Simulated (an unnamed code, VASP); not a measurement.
# CaS (Oldhamite): VASP beside the unnamed code, part 2 of 2

One calculation is typed for both programs; each brings its own data sets and cutoff. How far apart do they land?

VASP 6.6.1 and the unnamed code.

So far. Step 4 (Differences): The walks stopped with -0.01 GPa left in the unnamed code and 0.03 GPa in VASP; each walk ends within a tolerance, so the volume difference is uncertain by about these residues over the bulk modulus, most in soft cells.

## (5) VASP: relaxation, PBE

Level of this step: PBE; plane waves and PAW (Ca_pv, S) (VASP).

This run makes the geometry at which the two programs are then compared.

The input, INCAR:

```
SYSTEM = Ca7S8
PREC = Normal
ENCUT = 280
EDIFF = 1E-05
NELM = 120
ISMEAR = 0
SIGMA = 0.05
LREAL = Auto
ALGO = Fast
GGA = PE
NBANDS = 67
LORBIT = 11
LWAVE = .FALSE.
LCHARG = .FALSE.
NCORE = 3
IBRION = 2
NSW = 60
ISIF = 2
EDIFFG = -0.05
POTIM = 0.4
MAXMIX = 40
ISYM = 0
```

The input, POSCAR:

```
Ca7S8
1.0
    0.0000000000      5.7099766538      5.7099766538
    5.7099766538      0.0000000000      5.7099766538
    5.7099766538      5.7099766538      0.0000000000
Ca S
7 8
Direct
    0.0014123894     -0.0002549868      0.5014654443
    0.0046495596      0.4969139304     -0.0014784227
    0.0025965846      0.4986803817      0.4994388637
    0.5004921259      0.0014228136     -0.0003925730
    0.5001601142     -0.0018488052      0.4992692707
    0.4985086089      0.5004670200      0.0016305234
    0.5009332059      0.4990953132      0.4981659419
    0.2545120868      0.2490141073      0.2500205545
    0.2511337650      0.2482540711      0.7422496993
    0.2514941486      0.7492670522      0.2492541662
    0.2436821729      0.7549952122      0.7524228173
    0.7487162728      0.2536062004      0.2535488958
    0.7483071664      0.2522794026      0.7459202175
    0.7464630454      0.7511438567      0.2492379806
    0.7482995063      0.7513562892      0.7483913676
```

The input, KPOINTS:

```
Automatic mesh
0
Gamma
2 2 2
0 0 0
```

The projector-augmented-wave data sets are Ca_pv and S (PBE family, release 64).

The run is started by

```sh
> mpirun -np 3 vasp_std
```

Numbers of over 12 decimals in the logs are rounded to 6 here.

Output:

```text
[banner, memory and clock lines left out]
running    3 mpi-ranks, on    1 nodes
[...]
LDA part: xc-table for (Slater+PW92), standard interpolation
 POSCAR, INCAR and KPOINTS ok, starting setup
[...]
entering main loop
       N       E                     dE             d eps       ncg     rms          rms(c)
DAV:   1     0.115749283616E+04    0.11575E+04   -0.24466E+04  1219   0.155E+03
DAV:   2     0.251747207898E+03   -0.90575E+03   -0.88038E+03  1072   0.471E+02
DAV:   3    -0.392477673239E+02   -0.29099E+03   -0.28454E+03  1376   0.210E+02
DAV:   4    -0.739440789948E+02   -0.34696E+02   -0.34283E+02  1541   0.790E+01
[...]
RMM:  13    -0.737216216494E+02   -0.72204E-03   -0.11666E-03  1620   0.130E-01    0.790E-02
RMM:  14    -0.737216431790E+02   -0.21530E-04   -0.48704E-04  1574   0.729E-02    0.810E-02
RMM:  15    -0.737216401303E+02    0.30487E-05   -0.97027E-05  1342   0.416E-02
   1 F= -.73721640E+02 E0= -.73708252E+02  d E =-.737216E+02
[...]
WARNING in EDDRMM: call to ZHEGV failed, returncode =   8  4     38
[... from here on, the cycles between the ionic steps are left out ...]
   2 F= -.73755299E+02 E0= -.73741898E+02  d E =-.336592E-01
[...]
WARNING in EDDRMM: call to ZHEGV failed, returncode =   6  3     34
   3 F= -.73811077E+02 E0= -.73797662E+02  d E =-.894364E-01
[...]
WARNING in EDDRMM: call to ZHEGV failed, returncode =   8  4     51
WARNING in EDDRMM: call to ZHEGV failed, returncode =   8  4     42
   4 F= -.73814097E+02 E0= -.73800696E+02  d E =-.924569E-01
   5 F= -.73817170E+02 E0= -.73803758E+02  d E =-.307348E-02
[...]
WARNING in EDDRMM: call to ZHEGV failed, returncode =   8  4     37
[...]
WARNING in EDDRMM: call to ZHEGV failed, returncode =   6  3     42
   6 F= -.73818374E+02 E0= -.73804954E+02  d E =-.427689E-02
[...]
reached required accuracy - stopping structural energy minimisation
```

From OUTCAR (step 5):

```text
  Total       -1.0994324     -0.9821568     -1.0500708     -0.0028381      0.0026478     -0.0045925
  in kB       -4.7309257     -4.2262815     -4.5185196     -0.0122123      0.0113937     -0.0197617
  external PRESSURE =      -4.4919089 kB  Pullay stress =       0.0000000 kB

 POSITION                                       TOTAL-FORCE (eV/Angst)
 -----------------------------------------------------------------------------------
      2.85789      2.85454      0.00539        -0.001818      0.002060     -0.018453
      8.55412      5.71099      2.85278         0.009443     -0.018250      0.006047
      5.70131      2.84546      2.85895         0.021700      0.013943     -0.001055
      5.70414      8.55819      2.85939        -0.008495      0.006518     -0.003424
      8.55360      5.70741      8.56919         0.013890      0.015012     -0.006465
      8.56664      8.56608      5.71288        -0.004257     -0.008585      0.012025
      5.71827      5.70102      5.70867        -0.024202      0.011193      0.007675
      2.84737      2.85365      2.85992         0.009039      0.001945     -0.006356
      5.70031      5.70453      2.93020         0.005068     -0.004888     -0.004042
      5.71403      2.92650      5.71415        -0.009390     -0.012498     -0.001501
      8.49961      5.71001      5.70795        -0.011637     -0.003990      0.015022
      2.93470      5.71190      5.71291        -0.008820     -0.010159     -0.006782
      5.71284      8.47543      5.71433        -0.006588      0.022997     -0.003848
      5.69964      5.70404      8.48788         0.011613     -0.001294      0.010795
      8.55827      8.56569      8.56797         0.004454     -0.014004      0.000361
 -----------------------------------------------------------------------------------
    total drift:                                0.004144     -0.007665      0.000758

  FREE ENERGIE OF THE ION-ELECTRON SYSTEM (eV)
  ---------------------------------------------------
  free  energy   TOTEN  =       -73.8183739104 eV

  energy  without entropy=      -73.7915343465  energy(sigma->0) =      -73.80495413

[... 1 part as in an earlier step ...]

[... 3 further parts left out ...]
[key lines of the parts left out:]
E-fermi :   1.9989
```

## (6) the unnamed code: single point, PBE

The same cell, functional, mesh and smearing now go to the unnamed code, which takes its cutoff from its data sets.

The structure compared here is the end of the VASP relaxation.

The input, input.yaml:

```yaml
crystal:
  lattice:
    - [0.0, 5.70997665, 5.70997665]
    - [5.70997665, 0.0, 5.70997665]
    - [5.70997665, 5.70997665, 0.0]
  atoms:
    - { symbol: Ca, position: [0.00017842, 0.00076469, 0.49974294] }
    - { symbol: Ca, position: [0.00084491, 0.49876858, 0.99933235] }
    - { symbol: Ca, position: [0.00027172, 0.50042184, 0.49805948] }
    - { symbol: Ca, position: [0.50030412, 0.00046739, 0.9985098] }
    - { symbol: Ca, position: [0.50114036, 0.99959872, 0.49841021] }
    - { symbol: Ca, position: [0.50020566, 0.50030272, 0.99998982] }
    - { symbol: Ca, position: [0.49837481, 0.50139558, 0.50005653] }
    - { symbol: S, position: [0.25098185, 0.24988241, 0.24878295] }
    - { symbol: S, position: [0.25695627, 0.25621607, 0.7420906] }
    - { symbol: S, position: [0.25627246, 0.74445853, 0.25625162] }
    - { symbol: S, position: [0.25554886, 0.74409706, 0.74445691] }
    - { symbol: S, position: [0.74344437, 0.25706869, 0.25689174] }
    - { symbol: S, position: [0.74229005, 0.25847197, 0.74203009] }
    - { symbol: S, position: [0.743634, 0.7428651, 0.25532546] }
    - { symbol: S, position: [0.75091289, 0.74961251, 0.74921423] }
hamiltonian:
  xc: pbe
  pseudopotentials: { kind: paw }
kpoints:
  mp_grid: { grid: [2, 2, 2] }
scf:
  occupations: { method: gaussian, width: 0.05 }
  n_extra_bands: 7
output:
  forces: true
  eigenvalues: true
```

The run is started by

```sh
> dft run input.yaml --threads 4 --pin off --max-ram 9216MiB --backend cpu --events-out ev --progress --plain --runs-dir out
```

Output:

```text
[...]
Crystal: 15 atoms, lattice volume = 372.334 Å³
Basis set: ecut = 420 eV, 7391 PW (Γ), exchange–correlation on 108×108×108 points (8 copies of the dense FFT grid, shifted against one another)
Bands: 66, of which v1, the nominal top of the filled ones, is band 59 counted from 1 (58 counted from 0)
Symmetry: 1 space group operations
[...]
k-points: 8
[...]
max |Σ_I F_I| component: 7.14e-5 eV/Å
--- Band table (eV; the first three rows and the last of 8) ---
  k-point 0: bands = [... 55 lower, 4.3420, 4.3474, 4.9851, 4.9855, 4.9858, 7.6519, 7.6526, 7.6535, ... 3 higher]
  k-point 1: bands = [... 55 lower, 4.0374, 4.2765, 4.2783, 4.7139, 4.7160, 8.8621, 8.8978, 8.8991, ... 3 higher]
  k-point 2: bands = [... 55 lower, 4.0387, 4.2758, 4.2774, 4.7146, 4.7156, 8.8646, 8.8986, 8.9006, ... 3 higher]
  k-point 7: bands = [... 55 lower, 4.0384, 4.2752, 4.2768, 4.7150, 4.7153, 8.8647, 8.8995, 8.9002, ... 3 higher]
[key lines of the parts left out:]
SCF converged after 8 iterations
Free energy (F): -19961.965851 eV
Fermi energy:    4.703794 eV
```

It took 4 s on 4 threads of AMD EPYC 9R14 (Zen 4), shared host; peak memory 0.94 GiB; 11 s of CPU time.

## (7) Comparison

What differs besides the data sets and the points named for the pairs above, as far as they apply: the data sets hold 118 valence electrons in the unnamed code (default PAW (the set named soft_2) files) and 104 in VASP; the cutoff is 420 eV in the unnamed code and 280 eV in VASP (PREC = Normal, projectors in real space). Total energies have different zeros and are not compared.

At this near-relaxed geometry the largest component of a force difference is 8 meV/Å.

## (8) Summary of results

```yaml
difference_in_volume_relaxation_of_cell_and_atoms_pbe: 0.12 %
r_m_s_force_difference_single_point_pbe: 2.1 meV/Å
```

**Reading.** The r.m.s. force difference is 2.1 meV/Å (single point, PBE), within the 12 meV/Å picked in this series as the mark of a large difference. Differences of this kind measure data sets and numerical settings, not the functional's error against experiment.

[Lines on the potential files, build, host, timing and source positions are cut from VASP's logs without a mark.]

[Logs are printed without paths, hosts, clocks, repeated set-up lines and the standing remarks that a program may print on its own settings, such as how far it seeks lower states.]

[Hosts, paths, dates, database ids (printed as entryN), source tags and the programs' standing remarks are cut or masked in the printed files.]
